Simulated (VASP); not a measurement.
# TePd3 (Amm2) in VASP: single point with PBEsol

Aim: the single point of TePd3 with PBEsol.

All numbers are computed with VASP 6.6.1; they aren't measurements. Logs are shortened: lines on timing, memory, paths and dates and some standing lists are left out, and cuts for length are marked.

## 1. The cell of the first run

It takes space group Amm2 (No. 38, orthorhombic). The conventional cell has a = 5.952 Å, b = 4.631 Å, c = 4.995 Å, α = 90.00°, β = 90.00°, γ = 90.00°. Te (site symmetry mm2) has 10 Pd at 2.50 to 3.04 Å and 4 Te at 3.41 Å within 3.5 Å. Within 3.6 Å of Pd (site symmetry m) lie 10 Pd at 2.39 to 3.56 Å and 4 Te at 2.50 to 3.04 Å. Pd (site symmetry mm2) has 12 Pd at 2.86 to 3.41 Å and 2 Te at 2.98 Å within 3.8 Å.

## 2. Single point, PBEsol (strained and its atoms moved)

INCAR reads:

```
SYSTEM = TePd3
PREC = Accurate
ENCUT = 520
EDIFF = 1E-6
ISMEAR = 0
SIGMA = 0.1
LREAL = .FALSE.
LASPH = .TRUE.
NELM = 80
ALGO = Fast
ISIF = 2
LWAVE = .FALSE.
LCHARG = .FALSE.
GGA = PS
NBANDS = 26
```

KPOINTS reads:

```
Automatic mesh
0
G
  12 12 8
  0 0 0
```

POSCAR reads:

```
TePd3
1.0
    2.3155487342     -2.4975848596      0.0000000000
    2.3155487342      2.4975848596      0.0000000000
    0.0000000000      0.0000000000      5.9522500844
Te Pd
1 3
Direct
   -0.0311611867      0.0311611867      0.0000000000
    0.5281200934      0.4718799066      0.7994226688
   -0.0250790001      0.0250790001      0.5000000000
    0.5281200934      0.4718799066      0.2005773312
```

Potentials or basis: VASP PAW PBE potentials, release 64 (Te, Pd).

On the command line:

```bash
cat potpaw_PBE.64/Te/POTCAR potpaw_PBE.64/Pd/POTCAR > POTCAR
mpirun -np 1 vasp_std > vasp.out
```

OUTCAR:

```text
SYSTEM = TePd3
   PREC = Accurate
   ENCUT = 520
   EDIFF = 1E-6
   ISMEAR = 0
   LREAL = .FALSE.
   LASPH = .TRUE.
   NELM = 80
   ISIF = 2
   GGA = PS

 ion  position               nearest neighbor table
   1  0.969  0.031  0.000-   2 2.50   4 2.50   2 2.62   4 2.62   2 2.62   4 2.62   3 2.98   3 2.98
                             2 3.04   4 3.04
   2  0.528  0.472  0.799-   4 2.39   1 2.50   1 2.62   1 2.62   3 2.86   3 2.93   3 2.93   1 3.04
                             3 3.29
   3  0.975  0.025  0.500-   2 2.86   4 2.86   2 2.93   4 2.93   2 2.93   4 2.93   1 2.98   1 2.98
                             2 3.29   4 3.29
   4  0.528  0.472  0.201-   2 2.39   1 2.50   1 2.62   1 2.62   3 2.86   3 2.93   3 2.93   1 3.04
                             3 3.29

  LATTYP: Found a base centered orthorhombic cell.
 ALAT       =     4.6310974684
 B/A-ratio  =     1.0786146811
 C/A-ratio  =     1.2852785166

  Lattice vectors:

 A1 = (   2.3155487342,  -2.4975848596,   0.0000000000)
 A2 = (   2.3155487342,   2.4975848596,   0.0000000000)
 A3 = (   0.0000000000,   0.0000000000,   5.9522500844)

Analysis of symmetry for initial positions (statically):
=====================================================================
 Subroutine PRICEL returns:
 Original cell was already a primitive cell.

 Routine SETGRP: Setting up the symmetry group for a
 base centered orthorhombic supercell.

 Subroutine GETGRP returns: Found  4 space group operations
 (whereof  4 operations were pure point group operations)
 out of a pool of  8 trial point group operations.

The static configuration has the point symmetry C_2v.

Analysis of symmetry for dynamics (positions and initial velocities):
=====================================================================
 Subroutine PRICEL returns:
 Original cell was already a primitive cell.

 Routine SETGRP: Setting up the symmetry group for a
 base centered orthorhombic supercell.

 Subroutine GETGRP returns: Found  4 space group operations
 (whereof  4 operations were pure point group operations)
 out of a pool of  8 trial point group operations.

The dynamic configuration has the point symmetry C_2v.

 Subroutine INISYM returns: Found  4 space group operations
 (whereof  4 operations are pure point group operations),
 and found     1 'primitive' translations

----------------------------------------------------------------------------------------

                                     Primitive cell

  volume of cell :      68.8471

  direct lattice vectors                    reciprocal lattice vectors
     2.315548734 -2.497584860  0.000000000     0.215931538 -0.200193398  0.000000000
     2.315548734  2.497584860  0.000000000     0.215931538  0.200193398  0.000000000
     0.000000000  0.000000000  5.952250084     0.000000000  0.000000000  0.168003694

  length of vectors
     3.405832655  3.405832655  5.952250084     0.294455134  0.294455134  0.168003694

  position of ions in fractional coordinates (direct lattice)
     0.968838813  0.031161187  0.000000000
     0.528120093  0.471879907  0.799422669
     0.974921000  0.025079000  0.500000000
     0.528120093  0.471879907  0.200577331

  ion indices of the primitive-cell ions
   primitive index   ion index
                 1           1
                 2           2
                 3           3
                 4           4

----------------------------------------------------------------------------------------

 KPOINTS: Automatic mesh

Automatic generation of k-mesh.
 Grid dimensions read from file:
 generate k-points for:   12   12    8

 Generating k-lattice:

  Cartesian coordinates                     Fractional coordinates (reciprocal lattice)
     0.017994295 -0.016682783  0.000000000     0.083333333  0.000000000  0.000000000
     0.017994295  0.016682783  0.000000000     0.000000000  0.083333333  0.000000000
     0.000000000  0.000000000  0.021000462     0.000000000  0.000000000  0.125000000

  Length of vectors
     0.024537928  0.024537928  0.021000462

  Shift w.r.t. Gamma in fractional coordinates (k-lattice)
     0.000000000  0.000000000  0.000000000

 Subroutine IBZKPT returns following result:
 ===========================================

 Found    215 irreducible k-points:

 Following reciprocal coordinates:
            Coordinates               Weight
  0.000000  0.000000  0.000000      1.000000
  0.083333 -0.000000  0.000000      4.000000
  0.166667  0.000000  0.000000      4.000000
  0.250000  0.000000  0.000000      4.000000
  0.333333  0.000000  0.000000      4.000000
  0.416667  0.000000  0.000000      4.000000
[... 16 lines left out ...]
  0.500000  0.166667  0.000000      4.000000
 -0.416667  0.166667  0.000000      4.000000
 [... further k-points ...]
   k-points           NKPTS =    215   k-points in BZ     NKDIM =    215   number of bands    NBANDS=     26
   number of dos      NEDOS =    301   number of ions     NIONS =      4
   total plane-waves  NPLWV =  37632
   dimension x,y,z NGX =    28 NGY =   28 NGZ =   48
   dimension x,y,z NGXF=    56 NGYF=   56 NGZF=   96
   ions per type =               1   3
   NGX,Y,Z   is equivalent  to a cutoff of  13.67, 13.67, 13.41 a.u.
   NGXF,Y,Z  is equivalent  to a cutoff of  27.33, 27.33, 26.81 a.u.
 SYSTEM =  TePd3
   PREC   = accura    normal or accurate (medium, high low for compatibility)
   ISTART =      0    job   : 0-new  1-cont  2-samecut
   ICHARG =      2    charge: 1-file 2-atom 10-const
   ISPIN  =      1    spin polarized calculation?
   LNONCOLLINEAR =      F non collinear calculations
   LSORBIT =      F    spin-orbit coupling
   LASPH  =      T    aspherical Exc in radial PAW
   ENCUT  =  520.0 eV  38.22 Ry    6.18 a.u.   6.33  6.33 11.07*2*pi/ulx,y,z
   NELM   =     80;   NELMIN=  2; NELMDL= -5     # of ELM steps
   EDIFF  = 0.1E-05   stopping-criterion for ELM
   LREAL  =      F    real-space projection
   EDIFFG = 0.1E-04   stopping-criterion for IOM
   NSW    =      0    number of steps for IOM
   IBRION =     -1    ionic relax: 0-MD 1-quasi-New 2-CG
   NFREE  =      0    steps in history (QN), initial steepest desc. (CG)
   ISIF   =      2    stress and relaxation
   ISYM   =      2    0-nonsym 1-usesym 2-fastsym
   POTIM  = 0.5000    time-step for ionic-motion
   TEBEG  =    0.0;   TEEND  =   0.0 temperature during run
   PSTRESS=    0.0 pullay stress
   NELECT =      36.0000    total number of electrons
   NUPDOWN=      -1.0000    fix difference up-down
   EMIN   =  10.00;   EMAX   =-10.00  energy-range for DOS
   EFERMI =   0.00;   METHOD = LEGACY
   ISMEAR =     0;   SIGMA  =   0.10  broadening in eV -4-tet -1-fermi 0-gaus
   EFERMI_NEDOS =   21; number of points for ismear=-14 and -15
   IALGO  =     68    algorithm
   IMIX   =      4    mixing-type and parameters
     AMIX     =   0.40;   BMIX     =  1.00
     AMIX_MAG =   1.60;   BMIX_MAG =  1.00
  volume/ion in A,a.u.               =      17.21       116.15
  Fermi-wavevector in a.u.,A,eV,Ry     =   1.318906  2.492371 23.667516  1.739513
  Thomas-Fermi vector in A             =   2.448842
   LORBIT       =      0    0 simple, 1 ext, 2 COOP (PROOUT), +10 PAW based schemes
   GGA     = PS    functional components
   LHFCALC =     F    Hartree Fock is set to
   AEXX    =    0.0000 exact exchange contribution
   IVDW    =     0    specifies the selected vdW correction
   LEPSILON=     F    determine dielectric tensor
   LRPA    =     F    only Hartree local field effects (RPA)
 non-spin polarized calculation
 RMM-DIIS sequential band-by-band and
 Gauss-broadening in eV      SIGMA  =   0.10
  energy-cutoff  :      520.00
  volume of cell :       68.85
 maximum number of plane-waves:      1880
 NGX is ok and might be reduce to    28
   NGX = 13   NGY = 13   NGZ = 23

 number of electron      36.0000000 magnetization

 Free energy of the ion-electron system (eV)
  ---------------------------------------------------
  ext. energy  EPLUGINS =         0.00000000
  ---------------------------------------------------
  free energy    TOTEN  =       -20.52609385 eV

  energy without entropy =      -20.51694972  energy(sigma->0) =      -20.52152179

 E-fermi :  10.0114     XC(G=0): -12.3627

 val. band max:       10.0097920417   @ k =   0.2500   0.0833   0.1250
 cond. band min:      10.0123577222   @ k =  -0.1667   0.1667   0.0000
 fundamental gap:      0.0025656805
 Fermi energy:        10.0114103112

 k-point     1 :       0.0000    0.0000    0.0000
  band No.  band energies     occupation
      1      -4.5258      2.00000
      2       3.1073      2.00000
      3       4.5126      2.00000
      4       4.7693      2.00000
      5       5.1248      2.00000
      6       5.3290      2.00000
[... 18 lines left out ...]
     25      19.7953      0.00000
     26      20.3649      0.00000

 k-point     2 :       0.0833   -0.0000    0.0000
  band No.  band energies     occupation
      1      -4.4572      2.00000
      2       3.2004      2.00000
      3       4.3270      2.00000
      4       4.7500      2.00000
      5       5.1237      2.00000
      6       5.3993      2.00000
[... 18 lines left out ...]
     25      19.7017      0.00000
     26      19.8353      0.00000

 k-point     3 :       0.1667    0.0000    0.0000
  band No.  band energies     occupation
      1      -4.2588      2.00000
      2       3.4720      2.00000
      3       3.8401      2.00000
      4       4.7915      2.00000
      5       5.1190      2.00000
      6       5.5114      2.00000
[... 18 lines left out ...]
     25      18.9395      0.00000
     26      20.1982      0.00000

 k-point     4 :       0.2500    0.0000    0.0000
  band No.  band energies     occupation
      1      -3.9564      2.00000
      2       3.2183      2.00000
      3       3.8972      2.00000
      4       4.8545      2.00000
      5       5.1219      2.00000
      6       5.5735      2.00000
[... 18 lines left out ...]
     25      19.5198      0.00000
     26      20.4107      0.00000

 k-point     5 :       0.3333    0.0000    0.0000
  band No.  band energies     occupation
      1      -3.6037      2.00000
      2       2.5731      2.00000
      3       4.4241      2.00000
      4       4.8927      2.00000
      5       5.1466      2.00000
      6       5.5331      2.00000
[... 18 lines left out ...]
     25      19.0945      0.00000
     26      20.9427      0.00000

 k-point     6 :       0.4167    0.0000    0.0000
  band No.  band energies     occupation
      1      -3.2980      2.00000
      2       2.0563      2.00000
      3       4.9002      2.00000
      4       4.9453      2.00000
      5       5.1795      2.00000
      6       5.4448      2.00000
[... 427 lines left out ...]
 k-point    21 :       0.3333    0.1667    0.0000
  band No.  band energies     occupation
      1      -3.3539      2.00000
      2       2.6773      2.00000
      3       4.2547      2.00000
      4       4.6307      2.00000
      5       5.3225      2.00000
      6       5.4559      2.00000
[... 18 lines left out ...]
     25      18.8853      0.00000
     26      19.4621      0.00000

 k-point    22 :       0.4167    0.1667    0.0000
  band No.  band energies     occupation
      1      -3.0862      2.00000
      2       2.2036      2.00000
      3       4.1605      2.00000
      4       4.8716      2.00000
      5       5.2612      2.00000
      6       5.6368      2.00000
[... 18 lines left out ...]
     25      18.5478      0.00000
     26      20.0720      0.00000

 k-point    23 :       0.5000    0.1667    0.0000
  band No.  band energies     occupation
      1      -2.9980      2.00000
      2       2.0349      2.00000
      3       4.0934      2.00000
      4       4.8832      2.00000
      5       5.2423      2.00000
      6       5.7317      2.00000
[... 18 lines left out ...]
     25      18.4343      0.00000
     26      20.8238      0.00000

 k-point    24 :      -0.4167    0.1667    0.0000
  band No.  band energies     occupation
      1      -3.1410      2.00000
      2       2.2501      2.00000
      3       4.1080      2.00000
      4       4.6838      2.00000
      5       5.2199      2.00000
      6       5.6816      2.00000
[... 18 lines left out ...]
     25      18.4853      0.00000
     26      20.5879      0.00000

 [... further k-points ...]

------------------------ aborting loop because EDIFF is reached ----------------------------------------

  FORCE on cell =-STRESS in cart. coord.  units (eV):
  Direction    XX          YY          ZZ          XY          YZ          ZX
  --------------------------------------------------------------------------------------
  -------------------------------------------------------------------------------------
  Total        3.2971973      3.7473474      7.0568393      0.0000000      0.0000000      0.0000000
  in kB       76.7308792     87.2065682    164.2235602      0.0000000      0.0000000      0.0000000
  external PRESSURE =     109.3870025 kB  Pullay stress =       0.0000000 kB

 VOLUME and BASIS-vectors are now :
 -----------------------------------------------------------------------------
  energy-cutoff  :      520.00
  volume of cell :       68.85
      direct lattice vectors                 reciprocal lattice vectors
     2.315548734 -2.497584860  0.000000000     0.215931538 -0.200193398  0.000000000
     2.315548734  2.497584860  0.000000000     0.215931538  0.200193398  0.000000000
     0.000000000  0.000000000  5.952250084     0.000000000  0.000000000  0.168003694

 POSITION                                       TOTAL-FORCE (eV/Angst)
 -----------------------------------------------------------------------------------
      2.31555     -2.34193      0.00000         0.000000     -1.513543      0.000000
      2.31555     -0.14046      4.75836         0.000000      0.938246     -5.614487
      2.31555     -2.37231      2.97613         0.000000     -0.362948      0.000000
      2.31555     -0.14046      1.19389         0.000000      0.938246      5.614487
 -----------------------------------------------------------------------------------
    total drift:                                0.000000      0.000138     -0.000000

  FREE ENERGIE OF THE ION-ELECTRON SYSTEM (eV)
  ---------------------------------------------------
  free  energy   TOTEN  =       -20.5260938528 eV

  energy  without entropy=      -20.5169497242  energy(sigma->0) =      -20.52152179
```

Run time: 8.9 min. Hardware: 1 thread of Oxide Virtual Turin-like, shared host; peak memory 0.41 GiB.

Results:

```yaml
Free_energy: -20.5261 eV
Pressure: 10.9 GPa
Largest_force: 5.692 eV/Å
Band_gap_on_the_k_mesh: zero (bands 18 and 19 overlap by 1.87 eV)
```

Forces in eV/Å, atoms in the order of the input:
```
Te   0.000 -1.514  0.000
Pd   0.000  0.938 -5.614
Pd   0.000 -0.363  0.000
Pd   0.000  0.938  5.614
```

Stress tensor (GPa, compression positive):
```
 7.67  0.00  0.00
 0.00  8.72  0.00
 0.00  0.00 16.42
```

Caveat: the cell differs from its parent crystal (strained and its atoms moved); the stress differs along the axes, from 8 to 16 GPa; the PAW data sets were made with another functional, which shifts forces and pressure a little; spin-orbit coupling is left out, which moves the levels of the heavy elements.
